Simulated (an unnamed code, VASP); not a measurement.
# Cross-check of EuS between VASP and the unnamed code

Aim: how closely do two programs agree when they are given the same cell, functional and k mesh? The cell is taken from a series of runs on this material, whose earlier steps may have relaxed, scaled, displaced or heated it; both programs get it as it stands.

Calculated with the unnamed code; plane waves, with VASP 6.6.1 beside it; PBEsol.

**1. Set-up**

Symmetry: Fm-3m, No. 225, cubic system. Conventional cell: a = 5.819 Å, b = 5.819 Å, c = 5.819 Å, α = 90.00°, β = 90.00°, γ = 90.00°. Nearest to Eu lie 6 S at 2.91 Å. Nearest to S lie 6 Eu at 2.91 Å. Farther neighbours and most contacts between anions are not listed.

**2. The unnamed code: zone-centre phonons, PBEsol**

The unnamed code runs on its default PAW (the set named soft_2) files.

Second derivatives magnify differences that forces hide, and they need a tight electronic threshold.

File input.yaml:

```yaml
crystal:
  lattice:
    - [0.0, 2.9093196682, 2.9093196682]
    - [2.9093196682, 0.0, 2.9093196682]
    - [2.9093196682, 2.9093196682, 0.0]
  atoms:
    - { symbol: Eu, position: [0.0, 0.0, 0.0], spin: 7.36 }
    - { symbol: S, position: [0.5, 0.5, 0.5] }
kpoints:
  mp_grid: { grid: [12, 12, 12] }
hamiltonian:
  xc: pbesol
scf:
  occupations: { method: gaussian, width: 0.15 }
  lower_state_search: "off"
output:
  eigenvalues: true
  populations: true
magnetization:
  spin_polarized: true
phonons:
  method: dfpt
  qmesh: [4, 4, 4]
  temperatures: { t_max: 1000, t_step: 50 }
  qpath:
    path:
      - [[0.0, 0.0, 0.0], [0.5, 0.0, 0.5], [0.625, 0.25, 0.625]]
      - [[0.375, 0.375, 0.75], [0.0, 0.0, 0.0], [0.5, 0.5, 0.5], [0.5, 0.25, 0.75], [0.5, 0.0, 0.5]]
    npoints: 10
```

Started as:

```
dft run input.yaml --threads 8 --pin off --max-ram 16384MiB --backend cpu --events-out ev --progress --plain --runs-dir out
```

Numbers of over 12 decimals in the logs are rounded to 6 here.

Log:

```text
Eu: projections on atomic orbitals take those of the free atom [Kr 4d10] 4f7 5s2 5p6 5d0 6s2, of charge +0.00 (hamiltonian.pseudopotentials.projection_atoms); the dataset's partial waves leave at most 1.0e-3 of an orbital's norm unspanned inside its sphere
Engine: dft, aarch64-unknown-linux-gnu
Pseudopotentials: kind: paw
Pseudopotential: Eu, paw, valence charge 17, recommended cutoff 420 eV (normal), Eu.paw
Pseudopotential: S, paw, valence charge 6, recommended cutoff 420 eV (normal), S.paw
Functional definition: PBEsol
  exchange = pbesol_x
  correlation = pbesol_c
Crystal: 2 atoms, lattice volume = 49.250 Å³
Basis set: ecut = 420 eV, 941 PW (Γ), exchange–correlation on 60×60×60 points (8 copies of the dense FFT grid, shifted against one another)
Bands: 20, of which v1, the nominal top of the filled ones, is band 12 counted from 1 (11 counted from 0)
Symmetry: 48 space group operations
k-points: 72 of 1728
Non-local potential: Eu, projectors of the file, l = 0: 3, l = 1: 2, l = 2: 2, l = 3: 3
Non-local potential: S, projectors of the file, l = 0: 2, l = 1: 2, l = 2: 2
PAW form: soft (Blöchl's): semilocal exchange-correlation on the pseudo side does not see the compensation charge
PAW frozen core: Eu, regenerated for the run's functional, and the local potential with it (the file was generated under x = pbe(κ = 0.804, μ = 0.219515), c = pbe(β = 0.066725))
PAW frozen core: S, regenerated for the run's functional, and the local potential with it (the file was generated under x = pbe(κ = 0.804, μ = 0.219515), c = pbe(β = 0.066725))
PAW one-centre angular grid: Eu, 590 points (default); XC on 64 Gauss nodes
PAW one-centre angular grid: S, 110 points (default); XC on 64 Gauss nodes
Initial density: superposition of atomic densities (chi_scale 0.1, normalization cell)
Starting moments: Σ|m| = 7.36 μB on 1 of 2 sites
Initial wavefunctions: pseudopotential atomic-orbital guess
Functional: x = pbesol(κ = 0.804, μ = 0.123457), c = pbesol(β = 0.046)
SCF iter   1: F=—  HF=-9551.774447 eV  |F-HF|=—  |Δ(HF+E_count)|=         —  Δρ=2.75e-1 (↑2.75e-1 ↓2.11e-1)  dr2=2.33e0  dr2_m=2.66e1  M=7.000 μB ∫|m|=7.259 μB  β_m=1.00  ethr=3.10e-3  ⟨swp⟩=5.1  Hψ=14032  notcnv=0
preconditioner: auto → none  [insulator: Δε(μ)=0.214 eV  Ē_g=11.374 eV  σ=0.150 eV  W_gap=0.55  n_scr=14 (ndim 8)  ℏωp=24.2 eV  f_vac=0.000  D(μ)=0.11/eV (n_scr^D=0)  ε∞_Penn≈5.5]
SCF iter   2: F=—  HF=-9545.919660 eV  |F-HF|=—  |Δ(HF+E_count)|=    5.85e0  Δρ=2.24e-2 (↑2.18e-2 ↓2.24e-2)  dr2=9.12e-1  dr2_m=1.56e-2  M=6.746 μB ∫|m|=6.894 μB  β_m=0.30  ethr=3.10e-3  ⟨swp⟩=3.2  Hψ=8324  notcnv=0  defer=193
preconditioner: auto → Kerker (q_TF=auto, 2.403 Å⁻¹)  [metal: Δε(μ)=0.026 eV  Ē_g=11.390 eV  σ=0.150 eV  W_gap=0.10  n_scr=14 (ndim 8)  ℏωp=24.2 eV  f_vac=0.000  D(μ)=3.25/eV (n_scr^D=26)]
spin=Collinear: Kerker preconditioning applied to the charge; magnetization (m = ρ↑ − ρ↓) channel mixes plain (no charge-response kernel on spin).
SCF iter   3: F=—  HF=-9549.677392 eV  |F-HF|=—  |Δ(HF+E_count)|=    3.76e0  Δρ=4.15e-2 (↑4.15e-2 ↓1.16e-2)  dr2=5.23e-1  dr2_m=2.80e-1  M=6.995 μB ∫|m|=7.152 μB  β_m=1.00  ethr=3.10e-3  ⟨swp⟩=2.6  Hψ=5794  notcnv=0  defer=172
SCF iter   4: F=—  HF=-9551.266433 eV  |F-HF|=—  |Δ(HF+E_count)|=    1.59e0  Δρ=4.53e-2 (↑4.53e-2 ↓3.38e-3)  dr2=8.78e-1  dr2_m=2.41e-1  M=6.722 μB ∫|m|=6.845 μB  β_m=0.30  ethr=2.28e-3  ⟨swp⟩=3.2  Hψ=6974  notcnv=0  defer=185
SCF iter   5: F=—  HF=-9552.687567 eV  |F-HF|=—  |Δ(HF+E_count)|=    1.42e0  Δρ=1.74e-2 (↑1.74e-2 ↓4.31e-3)  dr2=1.57e-1  dr2_m=2.95e-2  M=6.976 μB ∫|m|=7.114 μB  β_m=1.00  ethr=2.28e-3  ⟨swp⟩=2.6  Hψ=6094  notcnv=0  defer=166
SCF iter   6: F=—  HF=-9553.349359 eV  |F-HF|=—  |Δ(HF+E_count)|=   6.62e-1  Δρ=1.99e-2 (↑1.99e-2 ↓4.26e-3)  dr2=2.26e-1  dr2_m=3.26e-2  M=6.989 μB ∫|m|=7.126 μB  β_m=1.00  ethr=6.84e-4  ⟨swp⟩=1.5  Hψ=4799  notcnv=0  defer=170
SCF iter   7: F=—  HF=-9553.622706 eV  |F-HF|=—  |Δ(HF+E_count)|=   2.73e-1  Δρ=4.87e-3 (↑4.87e-3 ↓2.52e-3)  dr2=1.67e-2  dr2_m=2.10e-3  M=6.948 μB ∫|m|=7.075 μB  β_m=1.00  ethr=6.84e-4  ⟨swp⟩=2.4  Hψ=4782  notcnv=0  defer=170
SCF iter   8: F=—  HF=-9553.736080 eV  |F-HF|=—  |Δ(HF+E_count)|=   1.13e-1  Δρ=1.05e-3 (↑8.02e-4 ↓1.05e-3)  dr2=3.87e-4  dr2_m=2.35e-4  M=6.936 μB ∫|m|=7.065 μB  β_m=0.30  ethr=7.28e-5  ⟨swp⟩=2.1  Hψ=5113  notcnv=0  defer=185
Mixer restart at iter 8: flushing history
spin-set hold released at iteration 8 (site moments contracting): the magnetisation degrees of freedom join the quasi-Newton model from the next iteration; the mixer history was flushed
SCF iter   9: F=—  HF=-9553.781303 eV  |F-HF|=—  |Δ(HF+E_count)|=   4.52e-2  Δρ=1.08e-3 (↑6.57e-4 ↓1.08e-3)  dr2=1.59e-4  dr2_m=2.91e-4  M=6.936 μB ∫|m|=7.065 μB  β_m=0.63  ethr=1.68e-6  ⟨swp⟩=2.4  Hψ=4948  notcnv=0  defer=185
[...]
SCF iter  17: F=—  HF=-9553.826722 eV  |F-HF|=—  |Δ(HF+E_count)|=  3.93e-10  Δρ=1.65e-7 (↑1.65e-7 ↓9.98e-8)  dr2=2.40e-11  dr2_m=2.63e-12  M=6.938 μB ∫|m|=7.071 μB  β_m=0.96  ethr=5.31e-12  ⟨swp⟩=2.5  Hψ=4064  notcnv=0  defer=185
[...]
NSCF: frozen V_eff on 72 k-points
NSCF: frozen V_eff on 163 k-points
DFPT response loops at q = (0, 0, 0) (fractional): preconditioner auto → Kerker (q_TF=auto, 2.403 Å⁻¹) (partly filled bands, converged f_vac=0.000); β = 1.00, the filter's whole step (`scf.mixing.beta` (0.30) is not read by the response loops under this deck's `scf.mixing.preconditioner`; to damp them name `kerker` or `kerker_dos`, under which they read `scf.mixing.beta`, and type it under 1.00, their step now; both keys bind the ground state too); Broyden in place of MSR1
NSCF: frozen V_eff on 1872 k-points
DFPT response loops at q = (0, 0, 0.25) (fractional): mixed as the last ones told, above
NSCF: frozen V_eff on 952 k-points
DFPT response loops at q = (0, 0, -0.5) (fractional): mixed as the last ones told, above
NSCF: frozen V_eff on 1020 k-points
DFPT response loops at q = (0, 0.25, 0.25) (fractional): mixed as the last ones told, above
NSCF: frozen V_eff on 3456 k-points
DFPT response loops at q = (0, 0.25, -0.5) (fractional): mixed as the last ones told, above
NSCF: frozen V_eff on 1872 k-points
DFPT response loops at q = (0, 0.25, -0.25) (fractional): mixed as the last ones told, above
NSCF: frozen V_eff on 560 k-points
DFPT response loops at q = (0, -0.5, -0.5) (fractional): mixed as the last ones told, above
NSCF: frozen V_eff on 1020 k-points
DFPT response loops at q = (0.25, -0.5, -0.25) (fractional): mixed as the last ones told, above
SCF converged after 19 iterations
Magnetization: 6.9383 μB (14.9692 up, 8.0308 down)
Absolute magnetization: 7.0705 μB (∫|ρ↑−ρ↓|, with the PAW one-centre terms)
Spin contamination: 0.0134 ħ² per cell (⟨S²⟩ above its minimum at these occupations)
Per-site moments (μB) at R_I (Å): [(6.691612, 1.200094), (-0.058769, 1.200094)]
Free energy (F): -9553.826722 eV
Harris-Foulkes:  -9553.826722 eV  (|F-HF|=3.64e-12)
Internal energy: -9553.811951 eV  (E = F + TS)
E sigma→0 (E₀):  -9553.819336 eV
Entropy (-TS):   -0.014771 eV (-7.385 meV/atom)
Fermi energy:    11.020634 eV
--- Per-component energies (eV) ---
  E_band       = 8.340754
  E_kinetic    = 463.132392
  E_local      = -2072.043970  (includes V_loc(G=0)·N_el)
  E_nonlocal   = 498.123889
  E_hartree    = 818.580622
  E_xc         = -274.970310
  E_vxc        = -293.531666  (∫ρ·V_xc dr)
  E_paw        = -6868.424863  (= ΣΔE_a)
  E_vpaw       = -224.501072  (= ΣTr[D̂ρ^β])
  E_aug_tail   = 0.000002  (compensation charges beyond the density's cutoff)
  E_ewald      = -2118.858493
  E_core_change = 0.648780  (= ΣΔE_core)
  E_smearing   = -0.014771  (= −TS)
  E_closure    = 0.000000  (closes the sum)
  Σ components = -9553.826722   (vs F -9553.826722, Δ=0.00e0)
--- Band table (eV; the first three rows and the last of 144) ---
  k-point 0 ↑: bands = [... 8 lower, 10.5496, 10.7339, 10.7339, 10.7339, 11.1249, 11.1249, 11.1249, 12.0354, ... 4 higher]
  k-point 1 ↑: bands = [... 8 lower, 10.5436, 10.7158, 10.7158, 10.7343, 10.9828, 11.0240, 11.0240, 12.1163, ... 4 higher]
  k-point 2 ↑: bands = [... 8 lower, 10.5286, 10.6762, 10.6762, 10.7352, 10.8322, 10.8723, 10.8723, 12.2749, ... 4 higher]
  k-point 71 ↓: bands = [... 8 lower, 13.2121, 13.2121, 15.1727, 15.1756, 15.1869, 15.1869, 15.3603, 15.6559, ... 4 higher]
--- Phonons (Γ-DFPT): 2 representative perturbations + reference (Σ response iterations 6) ---
  ASR residual: 3.599e-5 → 0.000e0 eV/Å²; symmetrization residual: 4.475e-6 eV/Å²
  ASR residual per site (eV/Å²): 3.60e-5 1.90e-6
  Γ frequencies (cm⁻¹): 0.00 0.00 0.00 199.30 199.30 199.30
--- Phonons (arbitrary-q DFPT): 8 irreducible q on the 4×4×4 mesh ---
  q = [0.0000, 0.0000, 0.0000] (star 1, of the zone-centre solve; hermiticity 2.31e-6, symmetrization 2.66e-12): 0.00 0.00 0.00 199.30 199.30 199.30
  q = [0.0000, 0.0000, 0.2500] (star 8, 2 solved perturbations on 936 of 1728 k-point pairs; hermiticity 8.26e-7, symmetrization 1.05e-12): 62.13 62.13 83.95 202.60 202.60 224.92
  q = [0.0000, 0.0000, -0.5000] (star 4, 2 solved perturbations on 476 of 1728 k-point pairs; hermiticity 9.82e-14, symmetrization 8.84e-13): 85.98 85.98 127.58 207.27 207.27 239.36
  q = [0.0000, 0.2500, 0.2500] (star 6, 4 solved perturbations in 1608 linear systems a pass and spin channel, the states on 510 of 1728 k-point pairs; hermiticity 1.19e-6, symmetrization 8.38e-13): 54.58 54.58 95.39 201.75 201.75 225.07
  q = [0.0000, 0.2500, -0.5000] (star 24, 4 solved perturbations in 5328 linear systems a pass and spin channel, the states on 1728 of 1728 k-point pairs; hermiticity 8.40e-7, symmetrization 2.24e-13): 82.31 89.06 109.08 205.30 212.00 227.32
  q = [0.0000, 0.2500, -0.2500] (star 12, 4 solved perturbations in 2892 linear systems a pass and spin channel, the states on 936 of 1728 k-point pairs; hermiticity 7.77e-7, symmetrization 6.75e-13): 75.71 85.06 113.41 207.84 208.35 231.44
  q = [0.0000, -0.5000, -0.5000] (star 3, 4 solved perturbations in 886 linear systems a pass and spin channel, the states on 280 of 1728 k-point pairs; hermiticity 6.38e-7, symmetrization 3.01e-13): 77.16 77.16 101.70 204.28 204.28 221.65
  q = [0.2500, -0.5000, -0.2500] (star 6, 4 solved perturbations in 1544 linear systems a pass and spin channel, the states on 510 of 1728 k-point pairs; hermiticity 4.59e-7, symmetrization 2.49e-13): 90.75 90.75 102.48 212.63 212.63 220.00
  sum rule: each row above includes the acoustic sum rule's correction from the zone centre's row sums; it moved no ω² by more than (0.25 cm⁻¹)²
  mesh force constants: q→R imaginary residual 3.67e-18; ASR residual 3.599e-5 → 0.000e0 eV/Å²; symmetrization residual 4.441e-15 eV/Å²
  interpolated dispersion: 62 rows × 6 modes
  density of states and harmonic sums: on the 20×20×20 q-mesh, interpolated from the force constants of a 4×4×4 supercell (no non-analytic term)
  largest difference from the sums on the solved wave vectors: F 1.39e-2 eV, S 1.79e-5 and C_V 4.01e-6 eV/K
  zero-point energy: 0.055859 eV/cell   skipped modes (ω ≤ 0): 3   left out of the sums: 6.25e-5 of the cell's modes: C_V's classical limit lies that fraction below 3 k_B per atom; for a crystal, a wire or a layer, F and S can be off by more, and a phonons.interpolated_qmesh denser along its periods is the remedy for the sampling
--- Löwdin populations: 2 sites ---
  site symbol       q [e]    m [muB]
     0     Eu     16.8272     7.0228
     1      S      6.1369    -0.0996
  spilling = 0.001564 (of n_electrons = 23.000000)
```

Run time: 6.2 min. Hardware: 8 threads of Arm Neoverse V1, shared host; peak memory 6.8 GiB.

[end of part 1 of 2]

[Lines on the potential files, build, host, timing and source positions are cut from VASP's logs without a mark.]

[Logs are printed without paths, hosts, clocks, repeated set-up lines and the standing remarks that a program may print on its own settings, such as how far it seeks lower states.]

[Hosts, paths, dates, database ids (printed as entryN), source tags and the programs' standing remarks are cut or masked in the printed files.]

[VASP runs that did not converge can be left out without a line of their own.]
